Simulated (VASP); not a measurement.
# As (grey arsenic): pressure against volume, fitted and tested on a withheld row

The database entry behind the starting cell differs from later determinations by our own check (old inner coordinate), so it need not match the best structure at ambient conditions.

System: As (grey arsenic), 2 As in the cell, space group R-3m. From the study “As (grey arsenic) with r2SCAN: from relaxation to properties”.

Method: r2SCAN; plane waves and PAW (As) (VASP 6.6.1). Settings shared by all rows: PAW datasets (As), PAW release PBE 64, 9×9×9 k-mesh, ENCUT 400 eV, ISMEAR 0, SIGMA 0.05 eV. Spin-orbit coupling is left out; it would split some degenerate bands. The k-sampling is coarse for a metal, so the Fermi level, pressures and the shape of the cell carry errors. The bonds form layers, and without a dispersion term the spacing between them, and what depends on it, is unreliable. All values are for a static lattice at zero temperature.

Each row is one run; the cell is scaled evenly and the fractional positions agree within 0.0002.

Results; the value marked ? is withheld:

| volume (Å³/atom) | pressure (GPa) |
| --- | --- |
| 21.454 | 5.086 |
| 21.911 | ? |
| 22.367 | 1.522 |
| 22.824 | 0.002 |
| 23.28 | -1.367 |
| 23.736 | -2.600 |
| 24.193 | -3.712 |

**Question.** Choose a law, fit it, and give the withheld pressure (volume = 21.911 Å³/atom).

**Law.** The bulk modulus is B = −dP/d ln V, and it changes with volume, so the pressure is fitted as a parabola in u = ln(V/22.824). In symbols, P = c0 + c1 u + c2 u², with pressure in GPa.

**Fit.** Least squares on 6 rows gives c0 = 0.0018383, c1 = -72.5798 and c2 = 153.389.

| volume (Å³/atom) | u | computed | fit | computed − fit |
| --- | --- | --- | --- | --- |
| 21.454 | -0.061902 | 5.086 | 5.0824 | 0.0036 |
| 22.367 | -0.020226 | 1.522 | 1.5326 | -0.0106 |
| 22.824 | 0 | 0.002 | 0.0018 | 0.0002 |
| 23.28 | 0.019782 | -1.367 | -1.3739 | 0.0069 |
| 23.736 | 0.03918 | -2.600 | -2.6064 | 0.0064 |
| 24.193 | 0.058251 | -3.712 | -3.7055 | -0.0065 |

At V = 22.824, where u = 0, the slope gives B = −dP/d ln V = 72.6 GPa. The fit crosses zero pressure at u = 2.5e-5, V = 22.82 Å³/atom.

Shape and fractional positions are held, so this modulus can lie above that of a cell free to relax.

**Prediction.** At volume = 21.911 Å³/atom, u = -0.040824, so the law predicts 3.2205 GPa. The computed value is 3.211 GPa, 0.0095 below the prediction (0.3 % of it). The row lies between fitted rows, so this is an interpolation. The miss is 1.4 times the rms residual of the fit, 0.0065.

Wall times in the study that this comes from, which may hold more runs than are used here (VASP, SCF, r2SCAN, As, 2 atoms, k-mesh 9×9×9, cutoff 400 eV): 6 runs, 53 to 64 s each, on 2 MPI ranks of AMD EPYC 7R43 (Zen 3), shared host.

[Hosts, paths, dates, database ids (printed as entryN), source tags and the programs' standing remarks are cut or masked in the printed files.]

[A measured line is paired with the nearest computed mode of its activity, which favours agreement.]

[In band tables of VASP the shares of atoms and orbitals are scaled to a sum of 1 inside the atoms' spheres.]
